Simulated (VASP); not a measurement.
# AgPd in VASP: notebook, part 2 of 3

VASP 6.6.1. The steps go on from the part before.

## Step 3: Relaxation of the atoms, PBE+D3 (the (0 0 1) slab of AgPd, cut from the database cell, not relaxed)

File INCAR:

```
SYSTEM = AgPd
  ALGO = Normal
  DIPOL = 0.5 0.5 0.500
  EDIFF = 1E-6
  EDIFFG = -0.01
  ENCUT = 520
  GGA = PE
  IBRION = 2
  IDIPOL = 3
  ISIF = 2
  ISMEAR = 0
  IVDW = 11
  LASPH = .True.
  LCHARG = .False.
  LDIPOL = .True.
  LREAL = .False.
  LWAVE = .False.
  NELM = 80
  NSW = 60
  PREC = Accurate
  SIGMA = 0.05
```

File KPOINTS:

```
k-points
0
Gamma
  11 11 1
  0 0 0
```

File POSCAR:

```
AgPd
1.0
    2.8238856325      0.0000000000      0.0000000000
   -1.4119428162      2.4455566951      0.0000000000
    0.0000000000      0.0000000000     26.5858883368
Pd Ag
3 3
Selective dynamics
Direct
    0.3333333333      0.6666666667      0.2821045475  F F F
    0.0000000000      0.0000000000      0.4564209095  F F F
    0.6666666667      0.3333333334      0.6307372715  T T T
    0.6666666667      0.3333333333      0.3692627285  F F F
    0.3333333334      0.6666666667      0.5435790905  T T T
    0.0000000000      0.0000000000      0.7178954525  T T T
```

Potentials or basis: VASP PAW PBE potentials, release 64 (Pd, Ag).

Command:

```
> cat potpaw_PBE.64/Pd/POTCAR potpaw_PBE.64/Ag/POTCAR > POTCAR
> mpirun -np 1 vasp_std > vasp.out
```

OUTCAR:

```text
SYSTEM = AgPd
   EDIFF = 1E-6
   EDIFFG = -0.01
   ENCUT = 520
   GGA = PE
   IBRION = 2
   ISIF = 2
   ISMEAR = 0
   IVDW = 11
   LASPH = .True.
   LREAL = .False.
   NELM = 80
   NSW = 60
   PREC = Accurate
 IVDW          = 11

 ion  position               nearest neighbor table
   1  0.333  0.667  0.282-   4 2.83   4 2.83   4 2.83
   2  0.000  0.000  0.456-   4 2.83   5 2.83   5 2.83   4 2.83   5 2.83   4 2.83
   3  0.667  0.333  0.631-   5 2.83   6 2.83   6 2.83   5 2.83   5 2.83   6 2.83
   4  0.667  0.333  0.369-   2 2.83   1 2.83   1 2.83   2 2.83   2 2.83   1 2.83
   5  0.333  0.667  0.544-   3 2.83   2 2.83   2 2.83   3 2.83   2 2.83   3 2.83
   6  0.000  0.000  0.718-   3 2.83   3 2.83   3 2.83

  LATTYP: Found a hexagonal cell.
 ALAT       =     2.8238856325
 C/A-ratio  =     9.4146476864

  Lattice vectors:

 A1 = (   2.8238856325,   0.0000000000,   0.0000000000)
 A2 = (  -1.4119428162,   2.4455566951,   0.0000000000)
 A3 = (   0.0000000000,   0.0000000000,  26.5858883368)

Analysis of symmetry for initial positions (statically):
=====================================================================
 Subroutine PRICEL returns:
 Original cell was already a primitive cell.

 Routine SETGRP: Setting up the symmetry group for a
 hexagonal supercell.

 Subroutine GETGRP returns: Found  6 space group operations
 (whereof  6 operations were pure point group operations)
 out of a pool of 24 trial point group operations.

The static configuration has the point symmetry C_3v.

Analysis of symmetry for dynamics (positions and initial velocities):
=====================================================================
 Subroutine PRICEL returns:
 Original cell was already a primitive cell.

 Routine SETGRP: Setting up the symmetry group for a
 hexagonal supercell.

 Subroutine GETGRP returns: Found  6 space group operations
 (whereof  6 operations were pure point group operations)
 out of a pool of 24 trial point group operations.

The dynamic configuration has the point symmetry C_3v.

Analysis of constrained symmetry for selective dynamics:
=====================================================================
 Subroutine PRICEL returns:
 Original cell was already a primitive cell.

 Routine SETGRP: Setting up the symmetry group for a
 hexagonal supercell.

 Subroutine GETGRP returns: Found  6 space group operations
 (whereof  6 operations were pure point group operations)
 out of a pool of 24 trial point group operations.

The constrained configuration has the point symmetry C_3v.

 Subroutine INISYM returns: Found  6 space group operations
 (whereof  6 operations are pure point group operations),
 and found     1 'primitive' translations

----------------------------------------------------------------------------------------

                                     Primitive cell

  volume of cell :     183.6014

  direct lattice vectors                    reciprocal lattice vectors
     2.823885633  0.000000000  0.000000000     0.354121990  0.204452426  0.000000000
    -1.411942816  2.445556695  0.000000000     0.000000000  0.408904853  0.000000000
     0.000000000  0.000000000 26.585888337     0.000000000  0.000000000  0.037613940

[... 71 lines left out ...]
   NGXF,Y,Z  is equivalent  to a cutoff of  28.26, 28.26, 25.01 a.u.
 SYSTEM =  AgPd
   PREC   = accura    normal or accurate (medium, high low for compatibility)
   ISTART =      0    job   : 0-new  1-cont  2-samecut
   ICHARG =      2    charge: 1-file 2-atom 10-const
   ISPIN  =      1    spin polarized calculation?
   LNONCOLLINEAR =      F non collinear calculations
   LSORBIT =      F    spin-orbit coupling
   LASPH  =      T    aspherical Exc in radial PAW
   ENCUT  =  520.0 eV  38.22 Ry    6.18 a.u.   5.25  5.25 49.43*2*pi/ulx,y,z
   NELM   =     80;   NELMIN=  2; NELMDL= -5     # of ELM steps
   EDIFF  = 0.1E-05   stopping-criterion for ELM
   LREAL  =      F    real-space projection
   EDIFFG = -.1E-01   stopping-criterion for IOM
   NSW    =     60    number of steps for IOM
   IBRION =      2    ionic relax: 0-MD 1-quasi-New 2-CG
   NFREE  =      1    steps in history (QN), initial steepest desc. (CG)
   ISIF   =      2    stress and relaxation
   ISYM   =      2    0-nonsym 1-usesym 2-fastsym
   POTIM  = 0.5000    time-step for ionic-motion
   TEBEG  =    0.0;   TEEND  =   0.0 temperature during run
   PSTRESS=    0.0 pullay stress
   NELECT =      63.0000    total number of electrons
   NUPDOWN=      -1.0000    fix difference up-down
   EMIN   =  10.00;   EMAX   =-10.00  energy-range for DOS
   EFERMI =   0.00;   METHOD = LEGACY
   ISMEAR =     0;   SIGMA  =   0.05  broadening in eV -4-tet -1-fermi 0-gaus
   EFERMI_NEDOS =   21; number of points for ismear=-14 and -15
   IALGO  =     38    algorithm
   IMIX   =      4    mixing-type and parameters
     AMIX     =   0.40;   BMIX     =  1.00
     AMIX_MAG =   1.60;   BMIX_MAG =  1.00
  volume/ion in A,a.u.               =      30.60       206.50
  Fermi-wavevector in a.u.,A,eV,Ry     =   1.146119  2.165851 17.872457  1.313589
  Thomas-Fermi vector in A             =   2.282805
   LORBIT       =      0    0 simple, 1 ext, 2 COOP (PROOUT), +10 PAW based schemes
   GGA     = PE    functional components
   LHFCALC =     F    Hartree Fock is set to
   AEXX    =    0.0000 exact exchange contribution
   IVDW    =    11    specifies the selected vdW correction
   LEPSILON=     F    determine dielectric tensor
   LRPA    =     F    only Hartree local field effects (RPA)
 conjugate gradient relaxation of ions
 non-spin polarized calculation
 Gauss-broadening in eV      SIGMA  =   0.05
  energy-cutoff  :      520.00
  volume of cell :      183.60
 maximum number of plane-waves:      4974
 NGX is ok and might be reduce to    24
   NGX = 11   NGY = 11   NGZ = 99

 dipolmoment           0.000000      0.000000      0.020133 electrons x Angstroem

--------------------------------------- Ionic step        1  -------------------------------------------

 number of electron      63.0000009 magnetization

 Free energy of the ion-electron system (eV)
  ---------------------------------------------------
  ext. energy  EPLUGINS =         0.00000000
  ---------------------------------------------------
  free energy    TOTEN  =       -23.24207320 eV

  energy without entropy =      -23.23666442  energy(sigma->0) =      -23.23936881

------------------------ aborting loop because EDIFF is reached ----------------------------------------

 Edisp (eV)   -2.61055

 E8    (eV) :    -1.5060
[... 117 lines left out ...]
  FREE ENERGIE OF THE ION-ELECTRON SYSTEM (eV)
  ---------------------------------------------------
  free  energy   TOTEN  =       -25.8538846768 eV

  energy  without entropy=      -25.8485073345  energy(sigma->0) =      -25.85119601

[... ionic steps 4 to 10 ...]

--------------------------------------- Ionic step       11  -------------------------------------------

 number of electron      63.0000007 magnetization

------------------------ aborting loop because EDIFF is reached ----------------------------------------
[... 83 lines left out ...]
--------------------------------------- Ionic step       13  -------------------------------------------

 number of electron      63.0000007 magnetization

 dipolmoment           0.000000      0.000000     -0.026217 electrons x Angstroem

 Free energy of the ion-electron system (eV)
  ---------------------------------------------------
  ext. energy  EPLUGINS =         0.00000000
  ---------------------------------------------------
  free energy    TOTEN  =       -23.23018117 eV

  energy without entropy =      -23.22486441  energy(sigma->0) =      -23.22752279

 E-fermi :   2.0912     XC(G=0):  -7.2075

 val. band max:        2.0702390231   @ k =   0.3636   0.0000   0.0000
 cond. band min:       2.1367484455   @ k =   0.2727   0.0909   0.0000
 fundamental gap:      0.0665094224
 Fermi energy:         2.0911656292

 k-point     1 :       0.0000    0.0000    0.0000
  band No.  band energies     occupation
      1      -4.8113      2.00000
      2      -4.2929      2.00000
      3      -3.9369      2.00000
      4      -3.4389      2.00000
      5      -3.2292      2.00000
      6      -2.7528      2.00000
[... 629 lines left out ...]
     36       8.0161      0.00000
     37       8.6927      0.00000

------------------------ aborting loop because EDIFF is reached ----------------------------------------

 vacuum level on the upper side and lower side of the slab       (xc-potential included)        -0.363         0.308

 Edisp (eV)   -2.62661

 E8    (eV) :    -1.5163

  FORCE on cell =-STRESS in cart. coord.  units (eV):
  Direction    XX          YY          ZZ          XY          YZ          ZX
  --------------------------------------------------------------------------------------
  -------------------------------------------------------------------------------------
  Total      -2.77353    -2.77353    -0.54638    -0.00000    -0.00000    -0.00000
  in kB     -24.20287   -24.20287    -4.76796    -0.00000    -0.00000    -0.00000
  external pressure =      -17.72 kB  Pullay stress =        0.00 kB
[... 21 lines left out ...]
  FREE ENERGIE OF THE ION-ELECTRON SYSTEM (eV)
  ---------------------------------------------------
  free  energy   TOTEN  =       -25.8567918460 eV

  energy  without entropy=      -25.8514750816  energy(sigma->0) =      -25.85413346

 reached required accuracy - stopping structural energy minimisation

 vacuum level on the upper side and lower side of the slab         6.740         7.419
```

Run time: 8.5 min. Hardware: 1 thread of Intel Xeon 6975P-C (Granite Rapids), shared host; peak memory 0.4 GiB.

What came out:

```yaml
Free_energy: -25.8568 eV
Energy_gained_by_relaxing: 0.7 meV/atom
Ionic_steps: 13
Band_gap_on_the_k_mesh: none (metal or under the smearing width)
Dispersion_energy_per_atom: -0.438 eV
```

Step by step:
```tsv
step	energy change (eV)	largest force (eV/Å)	pressure (GPa)
1	0.0000	0.0787	-2.10
2	-0.0004	0.0789	-2.08
3	-0.0013	0.0791	-2.05
4	-0.0018	0.1151	-1.98
5	-0.0020	0.1120	-1.97
6	-0.0026	0.1040	-1.93
7	-0.0034	0.1225	-1.85
8	-0.0028	0.1787	-1.69
9	-0.0035	0.1372	-1.81
10	-0.0038	0.1221	-1.80
11	-0.0041	0.0871	-1.77
12	-0.0041	0.0882	-1.77
13	-0.0042	0.0909	-1.77
```

Final structure:
```
CELL_PARAMETERS angstrom
2.82389 0.00000 0.00000
-1.41194 2.44556 0.00000
0.00000 0.00000 26.58589
ATOMIC_POSITIONS crystal
Pd 0.33333 0.66667 0.28210
Pd 0.00000 0.00000 0.45642
Pd 0.66667 0.33333 0.62872
Ag 0.66667 0.33333 0.36926
Ag 0.33333 0.66667 0.54230
Ag 0.00000 0.00000 0.71549
```

(Continued in part 3 of 3.)
